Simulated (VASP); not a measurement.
# CrCl3: magnetic orders, part 4 of 5

Wanted: the lowest of several collinear orders of CrCl3. The start is a computed cell from the Materials Project.

VASP 6.6.1, plane waves and PAW; the level of theory is named at each step.

So far, largest spin moment in the PAW sphere (μB): step 2 (magnetic order, 8 atoms, start order ferro, PBE, DFT+U, from parallel moments) 3.02; step 3 (magnetic order, 16 atoms, start order antiferro q=(0,1/2,1/2)) 3.01; step 4 (magnetic order, 16 atoms, start order antiferro q=(1/2,1/2,1/2)) 2.99; step 5 (magnetic order, 8 atoms, start order antiferro) 2.99; step 6 (magnetic order, 16 atoms, start order antiferro q=(0,0,1/2)) 3.00.

### 7. Magnetic order, 16 atoms, start order antiferro q=(0,0,1/2) (run 2)

Level of this step: PBE, DFT+U (Cr d 3.5 eV), spin-polarised, from moments of both signs; plane waves and PAW (Cr_pv, Cl) (VASP).

INCAR reads:

```
SYSTEM = CrCl3
PREC = Normal
ENCUT = 350
EDIFF = 1E-06
NELM = 150
ISMEAR = -1
SIGMA = 0.1
LREAL = .FALSE.
ALGO = Normal
GGA = PE
NBANDS = 84
ISPIN = 2
MAGMOM = 3 -3 3 -3 0 0 0 0 0 0 0 0 0 0 0 0
LDAU = .TRUE.
LDAUTYPE = 2
LDAUL = 2 -1
LDAUU = 3.5 0
LDAUJ = 0 0
LDAUPRINT = 1
LASPH = .TRUE.
LMAXMIX = 4
LORBIT = 11
LWAVE = .FALSE.
LCHARG = .FALSE.
KPAR = 4
AMIX = 0.2
BMIX = 1E-04
AMIX_MAG = 0.8
BMIX_MAG = 1E-04
```

POSCAR reads:

```
CrCl3
1.0
    2.9980550308      1.7309278791      5.9617363935
   -2.9980550308      1.7309278791      5.9617363935
    0.0000000000     -6.9237115164     11.9234727870
Cr Cl
4 12
Direct
    0.3334694100      0.3334694100      0.1667347050
    0.3334694100      0.3334694100      0.6667347050
    0.6665305900      0.6665305900      0.3332652950
    0.6665305900      0.6665305900      0.8332652950
    0.7189922000      0.0743753200      0.2153270400
    0.7189922000      0.0743753200      0.7153270400
    0.9256246800      0.5693459200      0.1405039000
    0.9256246800      0.5693459200      0.6405039000
    0.0743753200      0.4306540800      0.3594961000
    0.0743753200      0.4306540800      0.8594961000
    0.5693459200      0.2810078000      0.4628123400
    0.5693459200      0.2810078000      0.9628123400
    0.2810078000      0.9256246800      0.2846729600
    0.2810078000      0.9256246800      0.7846729600
    0.4306540800      0.7189922000      0.0371876600
    0.4306540800      0.7189922000      0.5371876600
```

KPOINTS reads:

```
Automatic mesh
0
Gamma
6 6 3
0 0 0
```

PAW data sets: Cr_pv and Cl (PBE family, release 64).

Launch:

```
> mpirun -np 4 vasp_std
```

Log:

```text
[banner, memory and clock lines left out]
running    4 mpi-ranks, on    1 nodes
[...]
LDA part: xc-table for (Slater+PW92), standard interpolation
 [... a notice as in an earlier step ...]

 POSCAR, INCAR and KPOINTS ok, starting setup
[...]
entering main loop
       N       E                     dE             d eps       ncg     rms          rms(c)
DAV:   1     0.113339403425E+04    0.11334E+04   -0.54547E+04 21952   0.109E+03
DAV:   2     0.515484636203E+02   -0.10818E+04   -0.10237E+04 22624   0.317E+02
DAV:   3    -0.699316074543E+02   -0.12148E+03   -0.11999E+03 21336   0.112E+02
DAV:   4    -0.731480249011E+02   -0.32164E+01   -0.32098E+01 21320   0.198E+01
[...]
DAV:  16    -0.704489351152E+02    0.62607E-05   -0.32097E-05 20584   0.240E-02    0.251E-02
DAV:  17    -0.704489457184E+02   -0.10603E-04   -0.21212E-05 21596   0.292E-02    0.295E-02
DAV:  18    -0.704489449825E+02    0.73592E-06   -0.56108E-06 17932   0.110E-02
   1 F= -.70448945E+02 E0= -.70448942E+02  d E =-.645989E-05  mag=     0.0000
```

The job ended after 11 min (4 MPI ranks of AMD EPYC 7R43, shared host; peak memory 4.5 GiB; 43 min of CPU time).

From OUTCAR (step 7):

```text
  Total        7.1613519      6.9071491      6.5651688     -0.0015380      0.0013057     -0.0198712
  in kB       30.9053032     29.8082736     28.3324344     -0.0066374      0.0056347     -0.0857553
  external PRESSURE =      29.6820038 kB  Pullay stress =       0.0000000 kB

 POSITION                                       TOTAL-FORCE (eV/Angst)
 -----------------------------------------------------------------------------------
      0.00000     -0.00000      5.96417         0.000496      0.007354     -0.008856
      0.00000     -3.46186     11.92591         0.000496      0.007354     -0.008856
      0.00000      0.00000     11.92104        -0.000496     -0.007354      0.008856
      0.00000     -3.46186     17.88278        -0.000496     -0.007354      0.008856
      1.93260     -0.11760      7.29729         0.096022      0.133293      0.267396
      1.93260     -3.57946     13.25903         0.096022      0.133293      0.267396
      1.06814      1.61488     10.58792        -0.086350      0.138708     -0.268099
      1.06814     -1.84698     16.54965        -0.086350      0.138708     -0.268099
     -1.06814     -1.61488      7.29729         0.086350     -0.138708      0.268099
     -1.06814     -5.07673     13.25903         0.086350     -0.138708      0.268099
      0.86445     -1.73248     10.58792         0.185337     -0.005989     -0.290373
      0.86445     -5.19433     16.54965         0.185337     -0.005989     -0.290373
     -1.93260      0.11760     10.58792        -0.096022     -0.133293     -0.267396
     -1.93260     -3.34426     16.54965        -0.096022     -0.133293     -0.267396
     -0.86445      1.73248      7.29729        -0.185337      0.005989      0.290373
     -0.86445     -1.72938     13.25903        -0.185337      0.005989      0.290373
 -----------------------------------------------------------------------------------
    total drift:                               -0.000000      0.000000     -0.000000

  FREE ENERGIE OF THE ION-ELECTRON SYSTEM (eV)
  ---------------------------------------------------
  free  energy   TOTEN  =       -70.4489449825 eV

  energy  without entropy=      -70.4489385226  energy(sigma->0) =      -70.44894175

 magnetization (x)
# of ion       s       p       d       tot
------------------------------------------
    1        0.028   0.031   2.951   3.010
    2       -0.028  -0.031  -2.951  -3.010
    3        0.028   0.031   2.951   3.010
    4       -0.028  -0.031  -2.951  -3.010
    5       -0.001  -0.048   0.000  -0.049
    6        0.001   0.048   0.000   0.049
    7       -0.001  -0.048   0.000  -0.049
    8        0.001   0.048   0.000   0.049
    9       -0.001  -0.048   0.000  -0.049
   10        0.001   0.048   0.000   0.049
   11        0.000   0.000   0.000   0.000
   12       -0.000  -0.000   0.000  -0.000
   13       -0.001  -0.048   0.000  -0.049
[...]
--------------------------------------------------
tot          0.000   0.000   0.000   0.000

[... 2 parts as in an earlier step ...]

[... 1 further part left out ...]
[key lines of the parts left out:]
E-fermi :   2.1964
```

Spin moment in the PAW sphere by atom:

```
atom  spin moment in the PAW sphere (μB)
 Cr1                                3.01
 Cr2                               -3.01
 Cr3                                3.01
 Cr4                               -3.01
 Cl5                               -0.05
 Cl6                                0.05
 Cl7                               -0.05
 Cl8                                0.05
 Cl9                               -0.05
Cl10                                0.05
Cl11                                0.00
Cl12                                0.00
Cl13                               -0.05
Cl14                                0.05
Cl15                                0.00
Cl16                                0.00
```

The largest moment at the end is 3.01 μB, and the moments of the cell sum to 0.00 μB.

### 8. Spin-orbit coupling

This step: PBE, DFT+U (Cr d 3.5 eV), spin-orbit coupling, spin-polarised from a ferromagnetic start; plane waves and PAW (Cr_pv, Cl) (VASP 6.6.1).

System of this step: CrCl3. The structure is trigonal, space group R-3 (No. 148). The conventional cell has a = 5.996 Å, b = 5.996 Å, c = 17.885 Å, α = 90.00°, β = 90.00°, γ = 120.00°. Cr has 6 Cl at 2.35 Å nearest. Nearest to Cl lie 2 Cr at 2.35 Å. Farther neighbours and most contacts between anions are not listed.

SAXIS turns the moments; symmetry is off, so that every direction uses the same k-points.

INCAR reads:

```
SYSTEM = CrCl3
PREC = Normal
ENCUT = 350
EDIFF = 1E-07
NELM = 150
ISMEAR = -1
SIGMA = 0.1
LREAL = .FALSE.
ALGO = Normal
GGA = PE
LNONCOLLINEAR = .TRUE.
MAGMOM = 0 0 3.025 0 0 3.025 0 0 -0.051 0 0 -0.051 0 0 -0.051 0 0 -0.051 0 0 -0.051 0 0 -0.051
NBANDS = 82
GGA_COMPAT = .FALSE.
LASPH = .TRUE.
LSORBIT = .TRUE.
LORBMOM = .TRUE.
ISYM = -1
LDAU = .TRUE.
LDAUTYPE = 2
LDAUL = 2 -1
LDAUU = 3.5 0
LDAUJ = 0 0
LDAUPRINT = 1
LMAXMIX = 4
LORBIT = 11
LWAVE = .FALSE.
LCHARG = .FALSE.
KPAR = 4
AMIX = 0.2
BMIX = 1E-04
AMIX_MAG = 0.8
BMIX_MAG = 1E-04
SAXIS = 0 -0 -1
ISIF = 0
```

POSCAR reads:

```
CrCl3
1.0
    2.9980550308      1.7309278791      5.9617363935
   -2.9980550308      1.7309278791      5.9617363935
    0.0000000000     -3.4618557582      5.9617363935
Cr Cl
2 6
Direct
    0.3334694100      0.3334694100      0.3334694100
    0.6665305900      0.6665305900      0.6665305900
    0.7189922000      0.0743753200      0.4306540800
    0.9256246800      0.5693459200      0.2810078000
    0.0743753200      0.4306540800      0.7189922000
    0.5693459200      0.2810078000      0.9256246800
    0.2810078000      0.9256246800      0.5693459200
    0.4306540800      0.7189922000      0.0743753200
```

KPOINTS reads:

```
Automatic mesh
0
Gamma
4 4 4
0 0 0
```

Launch:

```
> mpirun -np 4 vasp_ncl
```

Log:

```text
[... set-up lines as in an earlier step ...]
 entering main loop
       N       E                     dE             d eps       ncg     rms          rms(c)
DAV:   1     0.571368636168E+03    0.57137E+03   -0.27395E+04 12296   0.112E+03
DAV:   2     0.268137428154E+02   -0.54455E+03   -0.51693E+03 12830   0.323E+02
DAV:   3    -0.349306980367E+02   -0.61744E+02   -0.60988E+02 11952   0.115E+02
DAV:   4    -0.365944903430E+02   -0.16638E+01   -0.16610E+01 11784   0.202E+01
DAV:   5    -0.366456496794E+02   -0.51159E-01   -0.51144E-01 13822   0.355E+00    0.205E+01
DAV:   6    -0.347687111371E+02    0.18769E+01   -0.15787E+01 13282   0.281E+01    0.136E+01
DAV:   7    -0.350943584674E+02   -0.32565E+00   -0.17771E+00 12640   0.848E+00    0.109E+01
DAV:   8    -0.351894028418E+02   -0.95044E-01   -0.57440E-01 11800   0.476E+00    0.651E+00
DAV:   9    -0.352528611330E+02   -0.63458E-01   -0.29233E-01 12958   0.637E+00    0.382E+00
DAV:  10    -0.352721401502E+02   -0.19279E-01   -0.10691E-01 11664   0.359E+00    0.759E-01
DAV:  11    -0.352696783425E+02    0.24618E-02   -0.34199E-02 10752   0.990E-01    0.617E-01
DAV:  12    -0.352686684872E+02    0.10099E-02   -0.31325E-02 10764   0.875E-01    0.474E-01
DAV:  13    -0.352682495294E+02    0.41896E-03   -0.21014E-02 10752   0.705E-01    0.363E-01
DAV:  14    -0.352684700238E+02   -0.22049E-03   -0.20781E-02 10752   0.717E-01    0.293E-01
DAV:  15    -0.352678517772E+02    0.61825E-03   -0.13192E-02 10752   0.610E-01    0.188E-01
DAV:  16    -0.352678370253E+02    0.14752E-04   -0.10696E-02 10752   0.555E-01    0.177E-01
DAV:  17    -0.352677578746E+02    0.79151E-04   -0.59841E-03 10752   0.414E-01    0.113E-01
DAV:  18    -0.352676806524E+02    0.77222E-04   -0.71969E-03 10752   0.439E-01    0.870E-02
DAV:  19    -0.352676287646E+02    0.51888E-04   -0.46614E-03 10752   0.373E-01    0.826E-02
DAV:  20    -0.352676453946E+02   -0.16630E-04   -0.41923E-03 10752   0.343E-01    0.723E-02
DAV:  21    -0.352675463997E+02    0.98995E-04   -0.19022E-03 10752   0.245E-01    0.439E-02
DAV:  22    -0.352675915951E+02   -0.45195E-04   -0.27154E-03 10752   0.280E-01    0.585E-02
DAV:  23    -0.352675856337E+02    0.59614E-05   -0.23260E-03 10752   0.269E-01    0.614E-02
DAV:  24    -0.352675209955E+02    0.64638E-04   -0.16811E-03 10752   0.230E-01    0.425E-02
DAV:  25    -0.352675057668E+02    0.15229E-04   -0.11052E-03 10752   0.187E-01    0.352E-02
DAV:  26    -0.352675015174E+02    0.42494E-05   -0.80384E-04 10752   0.165E-01    0.312E-02
DAV:  27    -0.352674909477E+02    0.10570E-04   -0.63424E-04 10744   0.147E-01    0.282E-02
DAV:  28    -0.352674871437E+02    0.38039E-05   -0.45849E-04 10708   0.128E-01    0.280E-02
DAV:  29    -0.352674850332E+02    0.21105E-05   -0.31425E-04 10664   0.106E-01    0.220E-02
DAV:  30    -0.352674915377E+02   -0.65045E-05   -0.43124E-04 10644   0.118E-01    0.261E-02
[...]
DAV:  50    -0.352674727983E+02    0.43869E-07   -0.53569E-06  9862   0.144E-02    0.356E-03
DAV:  51    -0.352674727280E+02    0.70294E-07   -0.46707E-06  9862   0.134E-02    0.232E-03
DAV:  52    -0.352674727412E+02   -0.13199E-07   -0.42968E-06  9862   0.128E-02    0.365E-03
DAV:  53    -0.352674726973E+02    0.43870E-07   -0.42364E-06  9862   0.124E-02    0.228E-03
DAV:  54    -0.352674726671E+02    0.30160E-07   -0.32716E-06  9862   0.112E-02    0.285E-03
DAV:  55    -0.352674726433E+02    0.23841E-07   -0.22166E-06  9862   0.927E-03    0.171E-03
DAV:  56    -0.352674726894E+02   -0.46090E-07   -0.19208E-06  9862   0.843E-03    0.242E-03
DAV:  57    -0.352674726706E+02    0.18774E-07   -0.18776E-06  9862   0.817E-03    0.141E-03
DAV:  58    -0.352674726781E+02   -0.74988E-08   -0.14690E-06  9862   0.728E-03    0.176E-03
DAV:  59    -0.352674726764E+02    0.16762E-08   -0.14470E-06  9862   0.722E-03    0.170E-03
DAV:  60    -0.352674726545E+02    0.21927E-07   -0.12300E-06  9862   0.672E-03    0.178E-03
DAV:  61    -0.352674726262E+02    0.28268E-07   -0.74594E-07  9502   0.544E-03
   1 F= -.35267473E+02 E0= -.35267470E+02  d E =-.453895E-05  mag=    -0.0000    -0.0001     5.9990
```

The job ended after 18 min (4 MPI ranks; peak memory 3.5 GiB).

OUTCAR, selected parts (step 8):

```text
   k-points           NKPTS =     64   k-points in BZ     NKDIM =     64   number of bands    NBANDS=     82

   NELECT =      66.0000    total number of electrons

atom =   1  type =  1  l = 2

 onsite density matrix

spin component  1

  0.7334  0.2840  0.0000  0.0004  0.0000      0.0000  0.0000  0.0000 -0.0018 -0.0056
  0.2840  0.5330 -0.0000  0.0000  0.0004     -0.0000  0.0000  0.0000 -0.0056  0.0018
  0.0000 -0.0000  0.9335  0.0000  0.0000     -0.0000 -0.0000  0.0000 -0.0000  0.0000
  0.0004  0.0000  0.0000  0.5330 -0.2840      0.0018  0.0056  0.0000  0.0000  0.0000
  0.0000  0.0004  0.0000 -0.2840  0.7334      0.0056 -0.0018 -0.0000 -0.0000 -0.0000

spin component  2

  0.0010  0.0021  0.0000  0.0000  0.0000     -0.0000 -0.0000  0.0011  0.0021 -0.0010
 -0.0029 -0.0010  0.0000 -0.0000  0.0000     -0.0000 -0.0000  0.0071 -0.0010  0.0029
 -0.0000 -0.0000 -0.0000 -0.0046  0.0031     -0.0031 -0.0046 -0.0000 -0.0000 -0.0000
  0.0000 -0.0000  0.0071  0.0010 -0.0029     -0.0029 -0.0010 -0.0000 -0.0000  0.0000
  0.0000  0.0000 -0.0011  0.0021 -0.0010     -0.0010 -0.0021  0.0000  0.0000 -0.0000

spin component  3

  0.0010 -0.0029 -0.0000  0.0000  0.0000      0.0000  0.0000  0.0031  0.0029  0.0010
  0.0021 -0.0010 -0.0000 -0.0000  0.0000      0.0000  0.0000  0.0046  0.0010  0.0021
  0.0000  0.0000 -0.0000  0.0071 -0.0011     -0.0011 -0.0071  0.0000  0.0000 -0.0000
  0.0000 -0.0000 -0.0046  0.0010  0.0021     -0.0021  0.0010  0.0000  0.0000 -0.0000
  0.0000  0.0000  0.0031 -0.0029 -0.0010      0.0010 -0.0029  0.0000 -0.0000  0.0000

spin component  4

  0.0908 -0.0727  0.0000 -0.0001  0.0000      0.0000 -0.0000 -0.0000  0.0004  0.0012
 -0.0727  0.1406 -0.0000 -0.0000 -0.0001      0.0000 -0.0000 -0.0000  0.0013 -0.0004
  0.0000 -0.0000  0.0353  0.0000  0.0000      0.0000  0.0000  0.0000 -0.0000  0.0000
 -0.0001 -0.0000  0.0000  0.1406  0.0727     -0.0004 -0.0013  0.0000 -0.0000 -0.0000
  0.0000 -0.0001  0.0000  0.0727  0.0908     -0.0012  0.0004 -0.0000  0.0000  0.0000

 occupancies and eigenvectors

  o =  0.0352  v = -0.0008 -0.0087 -0.0000 -0.0000  0.0000 -0.0000 -0.0000 -0.0051  0.0000  0.0000      0.0000 -0.0000  0.0000  0.0087 -0.0008  0.0002  0.0002  0.9999  0.0005 -0.0008
  o =  0.0388  v = -0.0042  0.0058 -0.0002  0.0000  0.0000 -0.5602 -0.4079  0.0002  0.0104 -0.0155      0.0000 -0.0000 -0.0002  0.0058  0.0042 -0.0133 -0.0099 -0.0007  0.4237 -0.5827
  o =  0.0389  v =  0.0001 -0.0002 -0.0060  0.0000  0.0000  0.3898  0.2738 -0.0007  0.3119 -0.4437      0.0000 -0.0000 -0.0050 -0.0002 -0.0001 -0.4425 -0.3110 -0.0003  0.2475 -0.3537
  o =  0.1924  v =  0.0056  0.0039 -0.0003 -0.0000  0.0000 -0.4063  0.5579 -0.0000  0.0168  0.0113      0.0000  0.0000  0.0002  0.0039 -0.0056  0.0119 -0.0162 -0.0000 -0.5848 -0.4251
  o =  0.1926  v =  0.0002  0.0001  0.0078 -0.0000 -0.0000 -0.2661  0.3787 -0.0000 -0.4540 -0.3192      0.0000  0.0000 -0.0061  0.0002 -0.0002 -0.3196  0.4547 -0.0000  0.3366  0.2354
  o =  0.3319  v =  0.4167 -0.6005 -0.0000  0.0495  0.0356 -0.0058 -0.0041 -0.0004 -0.0002  0.0002      0.0000 -0.0003  0.0000 -0.5589 -0.3867 -0.0002 -0.0002 -0.0003  0.0042 -0.0058
  o =  0.3322  v =  0.4001 -0.5528 -0.0000 -0.0532 -0.0371  0.0002  0.0001  0.0004  0.0002 -0.0003      0.0000  0.0003 -0.0000  0.5904  0.4260  0.0003  0.0002 -0.0093 -0.0001  0.0002
  o =  0.9337  v = -0.0003 -0.0002 -0.3279  0.0003 -0.0004 -0.0005 -0.0084  0.0000 -0.0029  0.0002      0.0000  0.0000 -0.9446  0.0009 -0.0014  0.0002  0.0029 -0.0000 -0.0084  0.0005
  o =  0.9343  v = -0.5739 -0.4146  0.0001 -0.0001 -0.0006  0.0000  0.0000  0.0000  0.0000  0.0000      0.0000 -0.0005  0.0015  0.4136 -0.5724 -0.0000  0.0000 -0.0081  0.0000  0.0000
  o =  0.9346  v = -0.5804 -0.4022  0.0000 -0.0010  0.0006 -0.0039  0.0056  0.0000 -0.0000 -0.0000      0.0000  0.0005 -0.0010 -0.4033  0.5819  0.0000 -0.0000  0.0000 -0.0056 -0.0039

atom =   2  type =  1  l = 2

 onsite density matrix

spin component  1

[...]
64       0.5749      1.00000
     65       0.6574      1.00000
     66       0.8511      1.00000
     67       3.6655      0.00000
     68       3.7425      0.00000
     69       3.7954      0.00000
     70       3.8701      0.00000
     71       4.9308      0.00000
    ...

 POSITION                                       TOTAL-FORCE (eV/Angst)
 -----------------------------------------------------------------------------------
      0.00000      0.00000      5.96417         0.000063      0.000138     -0.007561
      0.00000      0.00000     11.92104        -0.000294      0.000009      0.007485
      1.93260     -0.11760      7.29729         0.090627      0.144483      0.270956
      1.06814      1.61488     10.58792        -0.079793      0.150667     -0.270894
     -1.06814     -1.61488      7.29729         0.080088     -0.150742      0.270545
      0.86445     -1.73248     10.58792         0.170392     -0.006421     -0.270823
     -1.93260      0.11760     10.58792        -0.090570     -0.144679     -0.270532
     -0.86445      1.73248      7.29729        -0.170513      0.006545      0.270823
 -----------------------------------------------------------------------------------
    total drift:                                0.000651     -0.000414      0.000003

  FREE ENERGIE OF THE ION-ELECTRON SYSTEM (eV)
  ---------------------------------------------------
  free  energy   TOTEN  =       -35.2674726262 eV

  energy  without entropy=      -35.2674680873  energy(sigma->0) =      -35.26747036

 orbital moment (x)

 # of ion     p       d       tot
 ----------------------------------------
  1        -0.000  -0.000  -0.000
  2         0.000  -0.000  -0.000
  3         0.000   0.000   0.000
  4         0.000   0.000   0.000
  5         0.000   0.000   0.000
  6        -0.000   0.000  -0.000
  7         0.000   0.000   0.000
  8        -0.000   0.000  -0.000
 ----------------------------------------
            0.000  -0.000  -0.000

 orbital moment (y)

 # of ion     p       d       tot
 ----------------------------------------
  1         0.000  -0.000  -0.000
  2         0.000   0.000   0.000
  3         0.000   0.000   0.000
  4        -0.000   0.000  -0.000
  5        -0.000   0.000  -0.000
  6         0.000   0.000   0.000
  7         0.000   0.000   0.000
  8         0.000   0.000   0.000
 ----------------------------------------
            0.000  -0.000   0.000

 orbital moment (z)

 # of ion     p       d       tot
 ----------------------------------------
  1         0.000   0.026   0.027
  2         0.000   0.026   0.027
  3        -0.000   0.000  -0.000
  4        -0.000   0.000  -0.000
  5        -0.000   0.000  -0.000
  6        -0.000   0.000  -0.000
  7        -0.000   0.000  -0.000
  8        -0.000   0.000  -0.000
 ----------------------------------------
           -0.001   0.052   0.051

 Spin-Orbit-Coupling matrix elements
 Ion:    1  E_soc:     -0.0213307
 Ion:    2  E_soc:     -0.0213308
 Ion:    3  E_soc:     -0.0030250
 Ion:    4  E_soc:     -0.0030249
 Ion:    5  E_soc:     -0.0030249
 Ion:    6  E_soc:     -0.0030249
 Ion:    7  E_soc:     -0.0030249
 Ion:    8  E_soc:     -0.0030250

 magnetization (x)
# of ion       s       p       d       tot
------------------------------------------
    1       -0.000  -0.000  -0.000  -0.000
    2        0.000   0.000   0.000   0.000
    3        0.000   0.000   0.000   0.000
    4        0.000   0.000   0.000   0.000
    5        0.000   0.000   0.000   0.000
    6       -0.000  -0.000   0.000  -0.000
    7        0.000   0.000   0.000   0.000
    8       -0.000  -0.000   0.000  -0.000
--------------------------------------------------
tot          0.000   0.000  -0.000  -0.000

 magnetization (y)
# of ion       s       p       d       tot
------------------------------------------
    1       -0.000  -0.000   0.000   0.000
    2       -0.000  -0.000  -0.000  -0.000
    3       -0.000  -0.000   0.000  -0.000
    4        0.000   0.000   0.000   0.000
    5        0.000   0.000   0.000   0.000
    6        0.000   0.000   0.000   0.000
    7       -0.000  -0.000   0.000  -0.000
    8        0.000  -0.000   0.000  -0.000
--------------------------------------------------
tot          0.000   0.000  -0.000  -0.000

 magnetization (z)
# of ion       s       p       d       tot
------------------------------------------
    1        0.031   0.033   2.961   3.025
    2        0.031   0.033   2.961   3.025
    3       -0.001  -0.050   0.000  -0.051
    4       -0.001  -0.050   0.000  -0.051
    5       -0.001  -0.050   0.000  -0.051
    6       -0.001  -0.050   0.000  -0.051
    7       -0.001  -0.050   0.000  -0.052
    8       -0.001  -0.050   0.000  -0.051
--------------------------------------------------
tot          0.055  -0.235   5.923   5.742

[... 5 parts as in an earlier step ...]

[... 7 further parts left out ...]
[key lines of the parts left out:]
E-fermi :   2.2265
```

Numbers from this step:

```
electronic cycles                                 : 61
electrons                                         : 66
free energy (TOTEN)                               : -35.27 eV
Fermi energy                                      : 2.227 eV
moment of the cell, from the last line of the log : -4.17e-5, -7.69e-5, 5.999 μB
gap on the k-mesh                                 : 2.675 eV
least direct gap on the k-mesh                    : 2.708 eV
```

(Part 4 of 5 ends here.)

[Lines on the potential files, build, host, timing and source positions are cut from VASP's logs without a mark.]

[Logs are printed without paths, hosts, clocks, repeated set-up lines and the standing remarks that a program may print on its own settings, such as how far it seeks lower states.]

[Hosts, paths, dates, database ids (printed as entryN), source tags and the programs' standing remarks are cut or masked in the printed files.]

[Runs that stopped without an error message from VASP are left out.]

[In band tables of VASP the shares of atoms and orbitals are scaled to a sum of 1 inside the atoms' spheres.]
